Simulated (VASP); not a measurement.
# MnBr2 (P-3m1) in VASP: single point with r2SCAN+U

Aim: the single point of MnBr2 with r2SCAN+U.

Program: VASP 6.6.1. These are calculated values, not measurements. Logs are shortened: lines on timing, memory, paths and dates and some standing lists are left out, and cuts for length are marked.

## (1) Starting point

It takes space group P-3m1 (No. 164, trigonal). The conventional cell has a = 3.820 Å, b = 3.820 Å, c = 6.190 Å, α = 90.00°, β = 90.00°, γ = 120.00°. Around Mn (site symmetry -3m) lie 6 Br at 2.69 Å. Br (site symmetry 3m) is surrounded by 3 Mn at 2.69 Å.

## (2) Single point, r2SCAN+U, collinear spin, typed start

File POSCAR:

```
MnBr2
1.0
    3.8200000000      0.0000000000      0.0000000000
   -1.9100000000      3.3082170425      0.0000000000
    0.0000000000      0.0000000000      6.1900000000
Mn Br
1 2
Direct
    0.0000000000      0.0000000000      0.0000000000
    0.3333333333      0.6666666667      0.2500000000
    0.6666666667      0.3333333333      0.7500000000
```

File INCAR.step1:

```
ALGO = Normal ; EDIFF = 1E-4
ENCUT = 520 ; GGA = PE
ISMEAR = -1 ; ISPIN = 2
LASPH = True ; LCHARG = False
LDAU = True ; LDAUJ = 0 0
LDAUL = 2 -1 ; LDAUTYPE = 2
LDAUU = 2 0 ; LMAXMIX = 4
LREAL = False ; LWAVE = True
MAGMOM = 4 0 0 ; NBANDS = 24
NELM = 150 ; PREC = Accurate
SIGMA = 0.03
```

File INCAR.step2:

```
ALGO = Normal ; EDIFF = 1E-6
ENCUT = 520 ; ISIF = 2
ISMEAR = -1 ; ISPIN = 2
ISTART = 1 ; LASPH = True
LCHARG = False ; LDAU = True
LDAUJ = 0 0 ; LDAUL = 2 -1
LDAUPRINT = 1 ; LDAUTYPE = 2
LDAUU = 2 0 ; LMAXMIX = 4
LMIXTAU = True ; LORBIT = 11
LREAL = False ; LWAVE = False
MAGMOM = 4 0 0 ; METAGGA = R2SCAN
NBANDS = 24 ; NELM = 150
PREC = Accurate ; SIGMA = 0.03
```

File KPOINTS:

```
k-points
0
Gamma
  8 8 4
```

Potentials or basis: VASP PAW PBE potentials, release 64 (Mn_pv, Br).

Command:

```console
> cat potpaw_PBE.64/Mn_pv/POTCAR potpaw_PBE.64/Br/POTCAR > POTCAR
> cp INCAR.step1 INCAR
> mpirun -np 1 vasp_std > vasp.out
> cp INCAR.step2 INCAR
> mpirun -np 1 vasp_std > vasp.out
```

OUTCAR:

```text
EDIFF = 1E-6
   ENCUT = 520
   ISIF = 2
   ISMEAR = -1
   ISPIN = 2
   ISTART = 1
   LASPH = True
   LORBIT = 11
   LREAL = False
   METAGGA = R2SCAN
   NELM = 150
   PREC = Accurate

 ion  position               nearest neighbor table
   1  0.000  0.000  0.000-   2 2.69   3 2.69   3 2.69   2 2.69   3 2.69   2 2.69
   2  0.333  0.667  0.250-   1 2.69   1 2.69   1 2.69
   3  0.667  0.333  0.750-   1 2.69   1 2.69   1 2.69

  LATTYP: Found a hexagonal cell.
 ALAT       =     3.8200000000
 C/A-ratio  =     1.6204188482

  Lattice vectors:

 A1 = (   3.8200000000,   0.0000000000,   0.0000000000)
 A2 = (  -1.9100000000,   3.3082170425,   0.0000000000)
 A3 = (   0.0000000000,   0.0000000000,   6.1900000000)

Analysis of symmetry for initial positions (statically):
=====================================================================
 Subroutine PRICEL returns:
 Original cell was already a primitive cell.

 Routine SETGRP: Setting up the symmetry group for a
 hexagonal supercell.

 Subroutine GETGRP returns: Found 12 space group operations
 (whereof 12 operations were pure point group operations)
 out of a pool of 24 trial point group operations.

The static configuration has the point symmetry D_3d.

Analysis of symmetry for dynamics (positions and initial velocities):
=====================================================================
 Subroutine PRICEL returns:
 Original cell was already a primitive cell.

 Routine SETGRP: Setting up the symmetry group for a
 hexagonal supercell.

 Subroutine GETGRP returns: Found 12 space group operations
 (whereof 12 operations were pure point group operations)
 out of a pool of 24 trial point group operations.

The dynamic configuration has the point symmetry D_3d.

Analysis of structural, dynamic, and magnetic symmetry:
=====================================================================
 Subroutine PRICEL returns:
 Original cell was already a primitive cell.

 Routine SETGRP: Setting up the symmetry group for a
 hexagonal supercell.

 Subroutine GETGRP returns: Found 12 space group operations
 (whereof 12 operations were pure point group operations)
 out of a pool of 24 trial point group operations.

The overall configuration has the point symmetry D_3d.

 Subroutine INISYM returns: Found 12 space group operations
 (whereof 12 operations are pure point group operations),
 and found     1 'primitive' translations

----------------------------------------------------------------------------------------

                                     Primitive cell

  volume of cell :      78.2254

  direct lattice vectors                    reciprocal lattice vectors
     3.820000000  0.000000000  0.000000000     0.261780105  0.151138814  0.000000000
    -1.910000000  3.308217042  0.000000000     0.000000000  0.302277628  0.000000000
     0.000000000  0.000000000  6.190000000     0.000000000  0.000000000  0.161550889

  length of vectors
     3.820000000  3.820000000  6.190000000     0.302277628  0.302277628  0.161550889

  position of ions in fractional coordinates (direct lattice)
     0.000000000  0.000000000  0.000000000
     0.333333333  0.666666667  0.250000000
     0.666666667  0.333333333  0.750000000

  ion indices of the primitive-cell ions
   primitive index   ion index
                 1           1
                 2           2
[... 72 lines left out ...]
   NELM   =    150;   NELMIN=  2; NELMDL=  0     # of ELM steps
   EDIFF  = 0.1E-05   stopping-criterion for ELM
   LREAL  =      F    real-space projection
   EDIFFG = 0.1E-04   stopping-criterion for IOM
   NSW    =      0    number of steps for IOM
   IBRION =     -1    ionic relax: 0-MD 1-quasi-New 2-CG
   NFREE  =      0    steps in history (QN), initial steepest desc. (CG)
   ISIF   =      2    stress and relaxation
   ISYM   =      2    0-nonsym 1-usesym 2-fastsym
   POTIM  = 0.5000    time-step for ionic-motion
   TEBEG  =    0.0;   TEEND  =   0.0 temperature during run
   PSTRESS=    0.0 pullay stress
   NELECT =      27.0000    total number of electrons
   NUPDOWN=      -1.0000    fix difference up-down
   EMIN   =  10.00;   EMAX   =-10.00  energy-range for DOS
   EFERMI =   0.00;   METHOD = LEGACY
   ISMEAR =    -1;   SIGMA  =   0.03  broadening in eV -4-tet -1-fermi 0-gaus
   EFERMI_NEDOS =   21; number of points for ismear=-14 and -15
   IALGO  =     38    algorithm
   IMIX   =      4    mixing-type and parameters
     AMIX     =   0.40;   BMIX     =  1.00
     AMIX_MAG =   1.60;   BMIX_MAG =  1.00
  volume/ion in A,a.u.               =      26.08       175.96
  Fermi-wavevector in a.u.,A,eV,Ry     =   1.148365  2.170096 17.942588  1.318743
  Thomas-Fermi vector in A             =   2.285041
   LORBIT       =     11    0 simple, 1 ext, 2 COOP (PROOUT), +10 PAW based schemes
 LDA+U is selected, type is set to LDAUTYPE =  2
   angular momentum for each species LDAUL =     2   -1
   U (eV)           for each species LDAUU =   2.0  0.0
   J (eV)           for each species LDAUJ =   0.0  0.0
   METAGGA = R2SCAN    functional components
   LHFCALC =     F    Hartree Fock is set to
   AEXX    =    0.0000 exact exchange contribution
   IVDW    =     0    specifies the selected vdW correction
   LEPSILON=     F    determine dielectric tensor
   LRPA    =     F    only Hartree local field effects (RPA)
 spin polarized calculation
  energy-cutoff  :      520.00
  volume of cell :       78.23
 maximum number of plane-waves:      2128
   NGX = 15   NGY = 15   NGZ = 23

atom =   1  type =  1  l = 2

 onsite density matrix

spin component  1

  0.9430  0.0000 -0.0000 -0.0117  0.0000
  0.0000  0.9517 -0.0000  0.0000 -0.0117
 -0.0000 -0.0000  0.9359 -0.0000  0.0000
 -0.0117  0.0000 -0.0000  0.9517  0.0000
  0.0000 -0.0117  0.0000  0.0000  0.9430

spin component  2

  0.0326 -0.0000 -0.0000 -0.0292  0.0000
 -0.0000  0.0514 -0.0000  0.0000 -0.0292
 -0.0000 -0.0000  0.0112 -0.0000  0.0000
 -0.0292  0.0000 -0.0000  0.0514 -0.0000
  0.0000 -0.0292  0.0000 -0.0000  0.0326

 occupancies and eigenvectors

  o =  0.0112  v =  0.0000  0.0000  0.0000  0.0000  0.0000  0.0000 -0.0000  1.0000 -0.0000 -0.0000      0.0000  0.0000  0.0000  0.0000  0.0000  0.0000  0.0000  0.0000  0.0000  0.0000
  o =  0.0114  v =  0.0000  0.0000  0.0000  0.0000  0.0000 -0.8084  0.0000 -0.0000 -0.5887  0.0000      0.0000  0.0000  0.0000  0.0000  0.0000  0.0000  0.0000  0.0000  0.0000  0.0000
  o =  0.0114  v =  0.0000  0.0000  0.0000  0.0000  0.0000  0.0000  0.5887  0.0000 -0.0000  0.8084      0.0000  0.0000  0.0000  0.0000  0.0000  0.0000  0.0000  0.0000  0.0000  0.0000
  o =  0.0727  v =  0.0000  0.0000  0.0000  0.0000  0.0000  0.5887  0.0000 -0.0000 -0.8084  0.0000      0.0000  0.0000  0.0000  0.0000  0.0000  0.0000  0.0000  0.0000  0.0000  0.0000
  o =  0.0727  v =  0.0000  0.0000  0.0000  0.0000  0.0000  0.0000  0.8084 -0.0000  0.0000 -0.5887      0.0000  0.0000  0.0000  0.0000  0.0000  0.0000  0.0000  0.0000  0.0000  0.0000
  o =  0.9348  v = -0.8213  0.0000 -0.0000 -0.5705  0.0000  0.0000  0.0000  0.0000  0.0000  0.0000      0.0000  0.0000  0.0000  0.0000  0.0000  0.0000  0.0000  0.0000  0.0000  0.0000
  o =  0.9348  v =  0.0000 -0.5705  0.0000 -0.0000 -0.8213  0.0000  0.0000  0.0000  0.0000  0.0000      0.0000  0.0000  0.0000  0.0000  0.0000  0.0000  0.0000  0.0000  0.0000  0.0000
  o =  0.9359  v =  0.0000  0.0000  1.0000 -0.0000  0.0000  0.0000  0.0000  0.0000  0.0000  0.0000      0.0000  0.0000  0.0000  0.0000  0.0000  0.0000  0.0000  0.0000  0.0000  0.0000
  o =  0.9599  v = -0.5705  0.0000  0.0000  0.8213  0.0000  0.0000  0.0000  0.0000  0.0000  0.0000      0.0000  0.0000  0.0000  0.0000  0.0000  0.0000  0.0000  0.0000  0.0000  0.0000
  o =  0.9599  v =  0.0000  0.8213 -0.0000  0.0000 -0.5705  0.0000  0.0000  0.0000  0.0000  0.0000      0.0000  0.0000  0.0000  0.0000  0.0000  0.0000  0.0000  0.0000  0.0000  0.0000

 number of electron      27.0000012 magnetization       5.0000003

 Free energy of the ion-electron system (eV)
  ---------------------------------------------------
  ext. energy  EPLUGINS =         0.00000000
  ---------------------------------------------------
  free energy    TOTEN  =       -44.57972370 eV

  energy without entropy =      -44.57972370  energy(sigma->0) =      -44.57972370

 E-fermi :   2.2429     XC(G=0):  -9.4246

 val. band max:        1.4679988465   @ k =   0.0000   0.0000   0.5000
 cond. band min:       4.8767618688   @ k =   0.5000   0.0000   0.0000
 fundamental gap:      3.4087630224
 Fermi energy:         2.2428528003

 spin component 1

 k-point     1 :       0.0000    0.0000    0.0000
  band No.  band energies     occupation
      1     -50.4278      1.00000
      2     -50.4278      1.00000
      3     -50.4224      1.00000
      4     -13.7647      1.00000
      5     -13.0448      1.00000
      6      -3.4450      1.00000
[... 1289 lines left out ...]
     23      13.0413      0.00000
     24      14.6996      0.00000

 [... further k-points ...]

------------------------ aborting loop because EDIFF is reached ----------------------------------------

  FORCE on cell =-STRESS in cart. coord.  units (eV):
  Direction    XX          YY          ZZ          XY          YZ          ZX
  --------------------------------------------------------------------------------------
  -------------------------------------------------------------------------------------
  Total        0.7925144      0.7925144      0.4034316      0.0000000      0.0000000      0.0000000
  in kB       16.2319148     16.2319148      8.2628992      0.0000000      0.0000000      0.0000000
  external PRESSURE =      13.5755763 kB  Pullay stress =       0.0000000 kB

 VOLUME and BASIS-vectors are now :
 -----------------------------------------------------------------------------
  energy-cutoff  :      520.00
  volume of cell :       78.23
      direct lattice vectors                 reciprocal lattice vectors
     3.820000000  0.000000000  0.000000000     0.261780105  0.151138814  0.000000000
    -1.910000000  3.308217042  0.000000000     0.000000000  0.302277628  0.000000000
     0.000000000  0.000000000  6.190000000     0.000000000  0.000000000  0.161550889

 POSITION                                       TOTAL-FORCE (eV/Angst)
 -----------------------------------------------------------------------------------
      0.00000      0.00000      0.00000         0.000000      0.000000      0.000000
     -0.00000      2.20548      1.54750         0.000000     -0.000000     -0.134361
      1.91000      1.10274      4.64250        -0.000000      0.000000      0.134361
 -----------------------------------------------------------------------------------
    total drift:                               -0.000000     -0.000000     -0.000000

  FREE ENERGIE OF THE ION-ELECTRON SYSTEM (eV)
  ---------------------------------------------------
  free  energy   TOTEN  =       -44.5797236992 eV

  energy  without entropy=      -44.5797236992  energy(sigma->0) =      -44.57972370

 total charge

# of ion       s       p       d       tot
------------------------------------------
    1        0.202   6.142   4.889  11.232
    2        1.607   3.311   0.017   4.935
    3        1.607   3.311   0.017   4.935
--------------------------------------------------
tot          3.416  12.764   4.923  21.103

 magnetization (x)

# of ion       s       p       d       tot
------------------------------------------
    1        0.034   0.025   4.537   4.597
    2        0.008   0.052   0.005   0.064
    3        0.008   0.052   0.005   0.064
--------------------------------------------------
tot          0.050   0.129   4.546   4.725
```

It took 3.1 min on 1 thread of Intel Xeon 6975P-C (Granite Rapids), shared host; peak memory 0.29 GiB.

Results:

* Free energy: -44.5797 eV
* Pressure: 1.4 GPa
* Largest force: 0.134 eV/Å
* Band gap on the k mesh: 3.41 eV, indirect (least direct gap 3.53 eV)
* Net moment: 5.00 μB per cell
* Site moments: Mn +4.60; Br +0.06 μB
* Valence electrons inside the program's atomic spheres: Mn 11.23; Br 4.93

Forces in eV/Å, atoms in the order of the input:
```
Mn   0.000  0.000  0.000
Br   0.000  0.000 -0.134
Br   0.000  0.000  0.134
```

Stress tensor (GPa, compression positive):
```
1.62 0.00 0.00
0.00 1.62 0.00
0.00 0.00 0.83
```

Eigenvalues of the final occupation matrices:
| site | spin | trace | eigenvalues |
| --- | --- | --- | --- |
| site 1 d | 1 | 4.73 | 0.93 0.93 0.94 0.96 0.96 |
| site 1 d | 2 | 0.18 | 0.01 0.01 0.01 0.07 0.07 |

Caveat: the PAW data sets were made with another functional, which shifts forces and pressure a little; the cell's inner coordinates are idealised or old, which leaves forces on the atoms. The state reached can hang on the start; a lower one may exist.
